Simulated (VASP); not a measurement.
# YIn14O24 (a cell with a defect) in VASP: a series of runs

The runs below take YIn14O24 (a cell with a defect) through single point, with r2SCAN.

Everything below comes from runs of VASP 6.6.1. Logs are shortened: lines on timing, memory, paths and dates and some standing lists are left out, and cuts for length are marked.

### 1 The cell of the first run

The cell holds a defect, 39 atoms: a = 8.910 Å, b = 8.910 Å, c = 8.910 Å, α = 109.47°, β = 109.47°, γ = 109.47°.

### 2 Single point, r2SCAN

The input, POSCAR:

```
YIn14O24
1.0
   -5.1442823000      5.1442823000      5.1442823000
    5.1442823000     -5.1442823000      5.1442823000
    5.1442823000      5.1442823000     -5.1442823000
Y In O
1 14 24
Direct
    0.2944579900      0.5337079600      0.7485685300
    0.7075362300      0.4678023100      0.2492616100
   -0.0033328100      0.5004626800     -0.0013116900
   -0.0008133300     -0.0008140800      0.5006092900
    0.7499591900      0.2921771900      0.5335689200
    0.2468759200      0.7103245800      0.4632228900
    0.7808539200      0.0347445700      0.7483525100
    0.2190112600      0.9667737800      0.2509381500
    0.5332682800      0.7532015600      0.2915971400
    0.7535677300      0.7849634200      0.0398348900
    0.5001075400      0.0023366800      0.0007883300
    0.2495773100      0.2178777800      0.9643356700
    0.4678441100      0.2450669100      0.7095572400
    0.9630020100      0.2512608600      0.2149761200
    0.0343088900      0.7500298000      0.7814731700
    0.5291169900      0.7995962200      0.5432659400
    0.7987504000      0.5446139100      0.5305381300
    0.5040683400      0.2260164900      0.9541121500
    0.7781932400      0.7370290400      0.2726017300
    0.1995802100      0.4570371500      0.4634267300
    0.2706050500      0.0114793700      0.0439278000
    0.4551168900      0.4708790900      0.1973504300
    0.9596062500      0.7341237400      0.9923685800
    0.7304025200      0.2243614400      0.2651889900
    0.9509389200      0.5063264500      0.2242756800
    0.2247760200      0.9534065400      0.5021328100
    0.0425632000      0.2710061400      0.0084520600
    0.0420430500      0.4939602800      0.7741338400
    0.7289709100      0.9892845000      0.9554985700
    0.2638747000      0.7296506400      0.2201334700
    0.9883405300      0.9562312600      0.7302179100
    0.7338950600      0.2673140400      0.7775695900
    0.2683906300      0.7823239700      0.7334980900
    0.2199701100      0.2603883200      0.7275956800
    0.4989491500      0.7800348100      0.0497423900
    0.0104816400      0.0464358500      0.2719817500
    0.7740768100      0.0480072600      0.4956072900
    0.5529029400      0.5278259800      0.8125151800
    0.4691284500      0.2023480800      0.4573000000
```

The input, INCAR.step1:

```
  PREC = Accurate
  ENCUT = 580
  ISMEAR = -1
  SIGMA = 0.01
  LREAL = Auto
  LASPH = True
  NELM = 120
  NELECT = 340.0
  NBANDS = 194
  GGA = PE
  ALGO = Normal
  EDIFF = 1E-5
  LWAVE = True
  LCHARG = False
  GGA_COMPAT = False
```

The input, INCAR.step2:

```
  PREC = Accurate
  ENCUT = 580
  EDIFF = 1E-6
  ISMEAR = -1
  SIGMA = 0.01
  LREAL = Auto
  LASPH = True
  NELM = 120
  ALGO = Normal
  ISIF = 2
  LWAVE = False
  LCHARG = True
  METAGGA = R2SCAN
  LMIXTAU = True
  LELF = True
  LVHAR = True
  NELECT = 340.0
  NBANDS = 194
  ISTART = 1
  GGA_COMPAT = False
```

The input, KPOINTS:

```
Automatic mesh
0
Gamma
  1 1 1
  0.25 0.25 0.25
```

Potentials or basis: VASP PAW PBE potentials, release 64 (Y_sv, In_d, O).

On the command line:

```
$ cat potpaw_PBE.64/Y_sv/POTCAR potpaw_PBE.64/In_d/POTCAR potpaw_PBE.64/O/POTCAR > POTCAR
$ cp INCAR.step1 INCAR
$ mpirun -np 1 vasp_std > vasp.out
$ cp INCAR.step2 INCAR
$ mpirun -np 1 vasp_std > vasp.out
```

OUTCAR:

```text
PREC = Accurate
   ENCUT = 580
   EDIFF = 1E-6
   ISMEAR = -1
   LREAL = Auto
   LASPH = True
   NELM = 120
   ISIF = 2
   METAGGA = R2SCAN
   NELECT = 340.0
   ISTART = 1

 ion  position               nearest neighbor table
   1  0.294  0.534  0.749-  20 2.16  38 2.20  34 2.22  28 2.26  35 2.34  33 2.35  10 3.38   6 3.39
                            13 3.40  11 3.43  15 3.50  12 3.89   4 3.90  14 3.92   9 3.98   5 3.99
   2  0.708  0.468  0.249-  17 2.13  22 2.15  25 2.18  19 2.18  24 2.29  18 2.30  12 3.36   9 3.38
                             5 3.38  11 3.40  14 3.46  10 3.86   4 3.88  15 3.91   3 3.93  13 3.95
   3  0.997  0.500  0.999-  32 2.15  28 2.16  30 2.16  25 2.17  23 2.23  27 2.24   6 3.39  14 3.40
                             5 3.40   7 3.40   8 3.40  15 3.41  10 3.85  13 3.86  12 3.90   9 3.92
   4  0.999  0.999  0.501-  34 2.13  19 2.14  26 2.18  37 2.18  31 2.23  36 2.24  10 3.36  12 3.38
                             9 3.40   7 3.40  13 3.42   8 3.42  15 3.86   2 3.88   1 3.90   6 3.91
   5  0.750  0.292  0.534-  39 2.13  17 2.16  37 2.18  24 2.19  28 2.28  32 2.30  15 3.36  13 3.36
                             2 3.38   3 3.40   7 3.46  11 3.89  14 3.89   8 3.90   9 3.95   4 3.95
   6  0.247  0.710  0.463-  16 2.13  20 2.15  26 2.16  33 2.20  30 2.28  25 2.30   9 3.37  14 3.37
                             3 3.39   1 3.39   8 3.44  15 3.89  13 3.91   4 3.91   7 3.91  11 3.92
   7  0.781  0.035  0.748-  16 2.08  29 2.17  32 2.20  31 2.22  27 2.26  37 2.28   9 3.35   3 3.40
                             4 3.40  14 3.42  12 3.44   5 3.46  13 3.83  11 3.89   6 3.91  15 3.94
   8  0.219  0.967  0.251-  39 2.08  21 2.17  30 2.22  36 2.24  23 2.24  26 2.27  13 3.36   3 3.40
                            10 3.41   4 3.42   6 3.44  15 3.44   9 3.86  11 3.87   5 3.90  12 3.93
   9  0.533  0.753  0.292-  22 2.13  16 2.16  35 2.18  30 2.18  19 2.29  37 2.30   7 3.35   6 3.37
[... 23 lines left out ...]
  26  0.225  0.953  0.502-   6 2.16   4 2.18   8 2.27  13 2.29
  27  0.043  0.271  0.008-  12 2.17  14 2.22   3 2.24   7 2.26
  28  0.042  0.494  0.774-   3 2.16   1 2.26   5 2.28  15 2.29
  29  0.729  0.989  0.955-   7 2.17  10 2.24  11 2.24  14 2.26
  30  0.264  0.730  0.220-   3 2.16   9 2.18   8 2.22   6 2.28
  31  0.988  0.956  0.730-  15 2.17   7 2.22   4 2.23  12 2.26
  32  0.734  0.267  0.778-   3 2.15  13 2.16   7 2.20   5 2.30
  33  0.268  0.782  0.733-  11 2.17   6 2.20  15 2.21   1 2.35
  34  0.220  0.260  0.728-   4 2.13  12 2.21   1 2.22  13 2.31
  35  0.499  0.780  0.050-  11 2.16   9 2.18  10 2.29   1 2.34
  36  0.010  0.046  0.272-  14 2.18   8 2.24   4 2.24  10 2.24
  37  0.774  0.048  0.496-   4 2.18   5 2.18   7 2.28   9 2.30
  38  0.553  0.528  0.813-  10 2.08  13 2.12   1 2.20
  39  0.469  0.202  0.457-   8 2.08   5 2.13  13 2.16

  LATTYP: Found a body centered cubic cell.
 ALAT       =    10.2885646000

  Lattice vectors:

 A1 = (  -5.1442823000,   5.1442823000,   5.1442823000)
 A2 = (   5.1442823000,  -5.1442823000,   5.1442823000)
 A3 = (   5.1442823000,   5.1442823000,  -5.1442823000)

Analysis of symmetry for initial positions (statically):
=====================================================================
 Subroutine PRICEL returns:
 Original cell was already a primitive cell.

 Routine SETGRP: Setting up the symmetry group for a
 body centered cubic supercell.

 Subroutine GETGRP returns: Found  1 space group operations
 (whereof  1 operations were pure point group operations)
 out of a pool of 48 trial point group operations.

The static configuration has the point symmetry C_1 .

Analysis of symmetry for dynamics (positions and initial velocities):
=====================================================================
 Subroutine PRICEL returns:
 Original cell was already a primitive cell.

 Routine SETGRP: Setting up the symmetry group for a
 body centered cubic supercell.

 Subroutine GETGRP returns: Found  1 space group operations
 (whereof  1 operations were pure point group operations)
 out of a pool of 48 trial point group operations.

The dynamic configuration has the point symmetry C_1 .

 Subroutine INISYM returns: Found  1 space group operations
 (whereof  1 operations are pure point group operations),
 and found     1 'primitive' translations

----------------------------------------------------------------------------------------

                                     Primitive cell

  volume of cell :     544.5457

  direct lattice vectors                    reciprocal lattice vectors
    -5.144282300  5.144282300  5.144282300     0.000000000  0.097195288  0.097195288
[... 86 lines left out ...]
                38          38
                39          39

----------------------------------------------------------------------------------------

 KPOINTS: Automatic mesh

Automatic generation of k-mesh.
 Grid dimensions read from file:
 generate k-points for:    1    1    1

 Generating k-lattice:

[... 26 lines left out ...]
   NGXF,Y,Z  is equivalent  to a cutoff of  26.12, 26.12, 26.12 a.u.
 SYSTEM =  unknown system
   PREC   = accura    normal or accurate (medium, high low for compatibility)
   ISTART =      1    job   : 0-new  1-cont  2-samecut
   ICHARG =      0    charge: 1-file 2-atom 10-const
   ISPIN  =      1    spin polarized calculation?
   LNONCOLLINEAR =      F non collinear calculations
   LSORBIT =      F    spin-orbit coupling
   LASPH  =      T    aspherical Exc in radial PAW
   ENCUT  =  580.0 eV  42.63 Ry    6.53 a.u.  17.50 17.50 17.50*2*pi/ulx,y,z
   NELM   =    120;   NELMIN=  2; NELMDL=  0     # of ELM steps
   EDIFF  = 0.1E-05   stopping-criterion for ELM
   LREAL  =      T    real-space projection
   EDIFFG = 0.1E-04   stopping-criterion for IOM
   NSW    =      0    number of steps for IOM
   IBRION =     -1    ionic relax: 0-MD 1-quasi-New 2-CG
   NFREE  =      0    steps in history (QN), initial steepest desc. (CG)
   ISIF   =      2    stress and relaxation
   ISYM   =      2    0-nonsym 1-usesym 2-fastsym
   POTIM  = 0.5000    time-step for ionic-motion
   TEBEG  =    0.0;   TEEND  =   0.0 temperature during run
   PSTRESS=    0.0 pullay stress
   NELECT =     340.0000    total number of electrons
   NUPDOWN=      -1.0000    fix difference up-down
   EMIN   =  10.00;   EMAX   =-10.00  energy-range for DOS
   EFERMI =   0.00;   METHOD = LEGACY
   ISMEAR =    -1;   SIGMA  =   0.01  broadening in eV -4-tet -1-fermi 0-gaus
   EFERMI_NEDOS =   21; number of points for ismear=-14 and -15
   IALGO  =     38    algorithm
   IMIX   =      4    mixing-type and parameters
     AMIX     =   0.40;   BMIX     =  1.00
     AMIX_MAG =   1.60;   BMIX_MAG =  1.00
  volume/ion in A,a.u.               =      13.96        94.23
  Fermi-wavevector in a.u.,A,eV,Ry     =   1.399232  2.644165 26.638163  1.957850
  Thomas-Fermi vector in A             =   2.522312
   LORBIT       =      0    0 simple, 1 ext, 2 COOP (PROOUT), +10 PAW based schemes
   METAGGA = R2SCAN    functional components
   LHFCALC =     F    Hartree Fock is set to
   AEXX    =    0.0000 exact exchange contribution
   IVDW    =     0    specifies the selected vdW correction
   LEPSILON=     F    determine dielectric tensor
   LRPA    =     F    only Hartree local field effects (RPA)
 non-spin polarized calculation
  energy-cutoff  :      580.00
  volume of cell :      544.55
 maximum number of plane-waves:     17292
 NGX is ok and might be reduce to    70
   NGX = 35   NGY = 35   NGZ = 35

 number of electron     339.9999996 magnetization

 Free energy of the ion-electron system (eV)
  ---------------------------------------------------
  ext. energy  EPLUGINS =         0.00000000
  ---------------------------------------------------
  free energy    TOTEN  =      -537.10260918 eV

  energy without entropy =     -537.10260918  energy(sigma->0) =     -537.10260918

 E-fermi :   4.3043     XC(G=0): -11.2479

 val. band max:        3.9851778847   @ k =   0.2500   0.2500   0.2500
 cond. band min:       8.0754329267   @ k =   0.2500   0.2500   0.2500
 fundamental gap:      4.0902550420
 Fermi energy:         4.3042744010

 k-point     1 :       0.2500    0.2500    0.2500
  band No.  band energies     occupation
      1     -36.8064      2.00000
      2     -16.7937      2.00000
      3     -16.7033      2.00000
      4     -16.6712      2.00000
      5     -14.4001      2.00000
      6     -14.3569      2.00000
[... 174 lines left out ...]
    181      10.5304      0.00000
    182      10.5997      0.00000
 [bands above 182 left out]

------------------------ aborting loop because EDIFF is reached ----------------------------------------

  FORCE on cell =-STRESS in cart. coord.  units (eV):
  Direction    XX          YY          ZZ          XY          YZ          ZX
  --------------------------------------------------------------------------------------
  -------------------------------------------------------------------------------------
  Total       22.7327630     23.5616432     23.0109948      0.4869587      1.2145096      1.8282376
  in kB       66.8849545     69.3237085     67.7035756      1.4327431      3.5733632      5.3790905
  external PRESSURE =      67.9707462 kB  Pullay stress =       0.0000000 kB

 VOLUME and BASIS-vectors are now :
 -----------------------------------------------------------------------------
  energy-cutoff  :      580.00
  volume of cell :      544.55
      direct lattice vectors                 reciprocal lattice vectors
    -5.144282300  5.144282300  5.144282300     0.000000000  0.097195288  0.097195288
     5.144282300 -5.144282300  5.144282300     0.097195288  0.000000000  0.097195288
     5.144282300  5.144282300 -5.144282300     0.097195288  0.097195288  0.000000000

 POSITION                                       TOTAL-FORCE (eV/Angst)
 -----------------------------------------------------------------------------------
      5.08162      2.62008      0.40947         0.007913      0.002467     -0.000238
      0.04901      2.51553      4.76400         0.026971      0.016808     -0.009725
      2.58492      7.69015      2.56412        -0.004892      0.007177      0.006777
      2.57527      2.57528      7.70492         0.001879     -0.002379     -0.003331
      0.38987      5.09979      2.61621         0.014777     -0.032341     -0.020333
      4.76706     -0.00116      2.54116        -0.023284      0.033969      0.016403
[... 31 lines left out ...]
      4.05080      4.30881      1.37977         0.034948      0.145388     -0.034427
      0.98009      3.72487      1.10178        -0.087868      0.108700     -0.118294
 -----------------------------------------------------------------------------------
    total drift:                                0.011314     -0.004637     -0.007471

  FREE ENERGIE OF THE ION-ELECTRON SYSTEM (eV)
  ---------------------------------------------------
  free  energy   TOTEN  =      -537.1026091793 eV

  energy  without entropy=     -537.1026091793  energy(sigma->0) =     -537.10260918
```

Run time: 41 min. Hardware: 1 thread of Intel Xeon 8259CL, shared host; peak memory 0.89 GiB.

What came out:

```yaml
Free_energy: -537.1026 eV
Largest_force: 0.228 eV/Å
```

Forces in eV/Å, atoms in the order of the input:
```
Y    0.008  0.002  0.000
In   0.027  0.017 -0.010
In  -0.005  0.007  0.007
In   0.002 -0.002 -0.003
In   0.015 -0.032 -0.020
In  -0.023  0.034  0.016
In  -0.004 -0.013  0.000
In   0.002  0.006  0.009
In  -0.024  0.014 -0.038
In   0.000  0.011 -0.021
In   0.013 -0.001  0.005
In   0.009  0.001  0.012
In   0.028 -0.011  0.033
In   0.011  0.011  0.000
In  -0.003 -0.008 -0.008
O    0.084 -0.107  0.123
O   -0.103  0.111  0.083
O   -0.007 -0.007 -0.040
O    0.040 -0.013  0.029
O    0.013 -0.227 -0.022
O   -0.049 -0.026 -0.023
O   -0.114 -0.078  0.100
O    0.029  0.052  0.021
O   -0.027 -0.038  0.021
O   -0.044  0.002 -0.010
O   -0.019 -0.029  0.003
O   -0.020 -0.049 -0.036
O    0.114 -0.084 -0.078
O    0.060  0.027  0.032
O    0.030 -0.016 -0.037
O    0.027  0.025  0.053
O   -0.016  0.018  0.029
O    0.065 -0.016  0.016
O   -0.113  0.080 -0.106
O    0.070  0.077  0.086
O   -0.036 -0.029 -0.060
O    0.013  0.035 -0.010
O    0.035  0.145 -0.034
O   -0.088  0.109 -0.118
```

Caveat: the k points lie up to 0.86 Å⁻¹ apart; the cell carries a net charge on a neutralising background, which shifts energy and pressure; the cell is charged against a uniform background, so pressure and absolute levels hang on convention; the PAW data sets were made with another functional, which shifts forces and pressure a little; spin-orbit coupling is left out, which moves the levels of the heavy elements.

### 3 Single point, r2SCAN

The input, POSCAR:

```
YIn14O24
1.0
   -5.1442823000      5.1442823000      5.1442823000
    5.1442823000     -5.1442823000      5.1442823000
    5.1442823000      5.1442823000     -5.1442823000
Y In O
1 14 24
Direct
    0.4565927200      0.5882277500      0.6409366100
    0.7007206300      0.4634306900      0.2530659700
   -0.0114552100      0.5001187100     -0.0110073200
    0.0027606700      0.0182408700      0.5113218100
    0.7406535200      0.2944087700      0.5364815500
    0.2155629100      0.7070269400      0.4408896000
    0.7832480900      0.0333013000      0.7443788800
    0.2226855800      0.9793987100      0.2527522400
    0.5278204100      0.7468516400      0.2845057800
    0.7655175000      0.7872497800      0.0669585600
    0.4961665300     -0.0121619400     -0.0040885600
    0.2483777900      0.2197365200      0.9608131100
    0.4604875500      0.2383817800      0.7190295300
    0.9459184100      0.2404356300      0.1981427200
    0.0432363300      0.7410628000      0.7764165800
    0.5281165400      0.7822330800      0.5434352300
    0.7789515000      0.5504611400      0.5354766200
    0.5056759800      0.2212379900      0.9630726500
    0.7872133300      0.7412075600      0.2950079900
    0.1984849100      0.4498577200      0.4201054700
    0.2733776200      0.0052087600      0.0392721400
    0.4498129800      0.4665790500      0.2050700200
    0.9708172900      0.7484720300      1.0064796100
    0.7298936000      0.2245797600      0.2682609900
    0.9347673000      0.4993583400      0.2101808200
    0.2218028200      0.9575420200      0.4961284500
    0.0342893800      0.2683034900      0.0008194200
    0.0190334700      0.4881890400      0.7634016000
    0.7179464700      0.9635833700      0.9354976400
    0.2652270800      0.7336492900      0.2230450100
    0.9930528600      0.9547154100      0.7319392600
    0.7178988100      0.2506889200      0.7697351100
    0.2799464300      0.7684920500      0.7181725900
    0.2322265400      0.2678729300      0.7340586500
    0.5216022000      0.7890062700      0.0637816300
    0.0084706900      0.0555603500      0.2786414500
    0.7615926000      0.0436845300      0.4939187600
    0.5981445800      0.5281538300      0.8312194500
    0.4578115600      0.2358788900      0.4665450900
```

The input, INCAR.step1:

```
ALGO = Normal
EDIFF = 1E-5
ENCUT = 580
GGA = PE
GGA_COMPAT = F
ISMEAR = -1
LASPH = T
LCHARG = F
LREAL = Auto
LWAVE = T
NBANDS = 194
NELECT = 340.0
NELM = 120
PREC = Accurate
SIGMA = 0.01
```

The input, INCAR.step2:

```
ALGO = Normal
EDIFF = 1E-6
ENCUT = 580
GGA_COMPAT = F
ISIF = 2
ISMEAR = -1
ISTART = 1
LASPH = T
LCHARG = F
LMIXTAU = T
LREAL = Auto
LWAVE = F
METAGGA = R2SCAN
NBANDS = 194
NELECT = 340.0
NELM = 120
PREC = Accurate
SIGMA = 0.01
```

KPOINTS is that of step 2.

Potentials or basis: VASP PAW PBE potentials, release 64 (Y_sv, In_d, O).

On the command line:

```
$ cat potpaw_PBE.64/Y_sv/POTCAR potpaw_PBE.64/In_d/POTCAR potpaw_PBE.64/O/POTCAR > POTCAR
$ cp INCAR.step1 INCAR
$ mpirun -np 1 vasp_std > vasp.out
$ cp INCAR.step2 INCAR
$ mpirun -np 1 vasp_std > vasp.out
```

Wall time 40 min (1 thread of Intel Xeon 8259CL, shared host); peak memory 0.89 GiB.

It converged, with:

| Item | Value |
| --- | --- |
| Free energy | -534.5152 eV |
| Largest force | 0.276 eV/Å |

Forces on the atoms (eV/Å):
```
Y   -0.021  0.043 -0.020
In   0.032 -0.006 -0.003
In  -0.016 -0.003  0.009
In  -0.023 -0.014  0.010
In   0.016  0.017  0.032
In  -0.042  0.048  0.017
In   0.014 -0.027  0.019
In  -0.010 -0.033 -0.016
In  -0.031  0.016 -0.024
In  -0.029 -0.006 -0.015
In  -0.001 -0.007 -0.032
In   0.027  0.004  0.025
In   0.064 -0.001  0.063
In   0.027  0.060  0.039
In   0.008  0.010 -0.044
O    0.050 -0.091  0.111
O   -0.120  0.104  0.070
O   -0.010 -0.015 -0.045
O    0.028 -0.040  0.037
O    0.024 -0.259  0.014
O   -0.033 -0.001 -0.015
O   -0.114 -0.065  0.111
O    0.043  0.072  0.005
O   -0.026 -0.040  0.032
O   -0.024  0.005  0.009
O   -0.030 -0.011  0.003
O   -0.027 -0.050 -0.060
O    0.185 -0.143 -0.140
O    0.057  0.025  0.036
O    0.054  0.012 -0.055
O    0.033  0.007  0.062
O   -0.027  0.000  0.006
O    0.082 -0.086  0.080
O   -0.186  0.128 -0.159
O    0.107  0.104  0.116
O   -0.047 -0.044 -0.090
O    0.019  0.055 -0.027
O    0.056  0.114 -0.037
O   -0.110  0.116 -0.128
```

Levels at points of the mesh, in eV from the Fermi level:
```tsv
k point	band 167	band 168	band 169	band 170	band 171	band 172	band 173	band 174
(0.25, 0.25, 0.25)	-0.56	-0.49	-0.40	-0.25	3.53	3.59	3.68	4.12
```

Caveat: the k points lie up to 0.86 Å⁻¹ apart; the cell carries a net charge on a neutralising background, which shifts energy and pressure; the cell is charged against a uniform background, so pressure and absolute levels hang on convention; the PAW data sets were made with another functional, which shifts forces and pressure a little; spin-orbit coupling is left out, which moves the levels of the heavy elements.
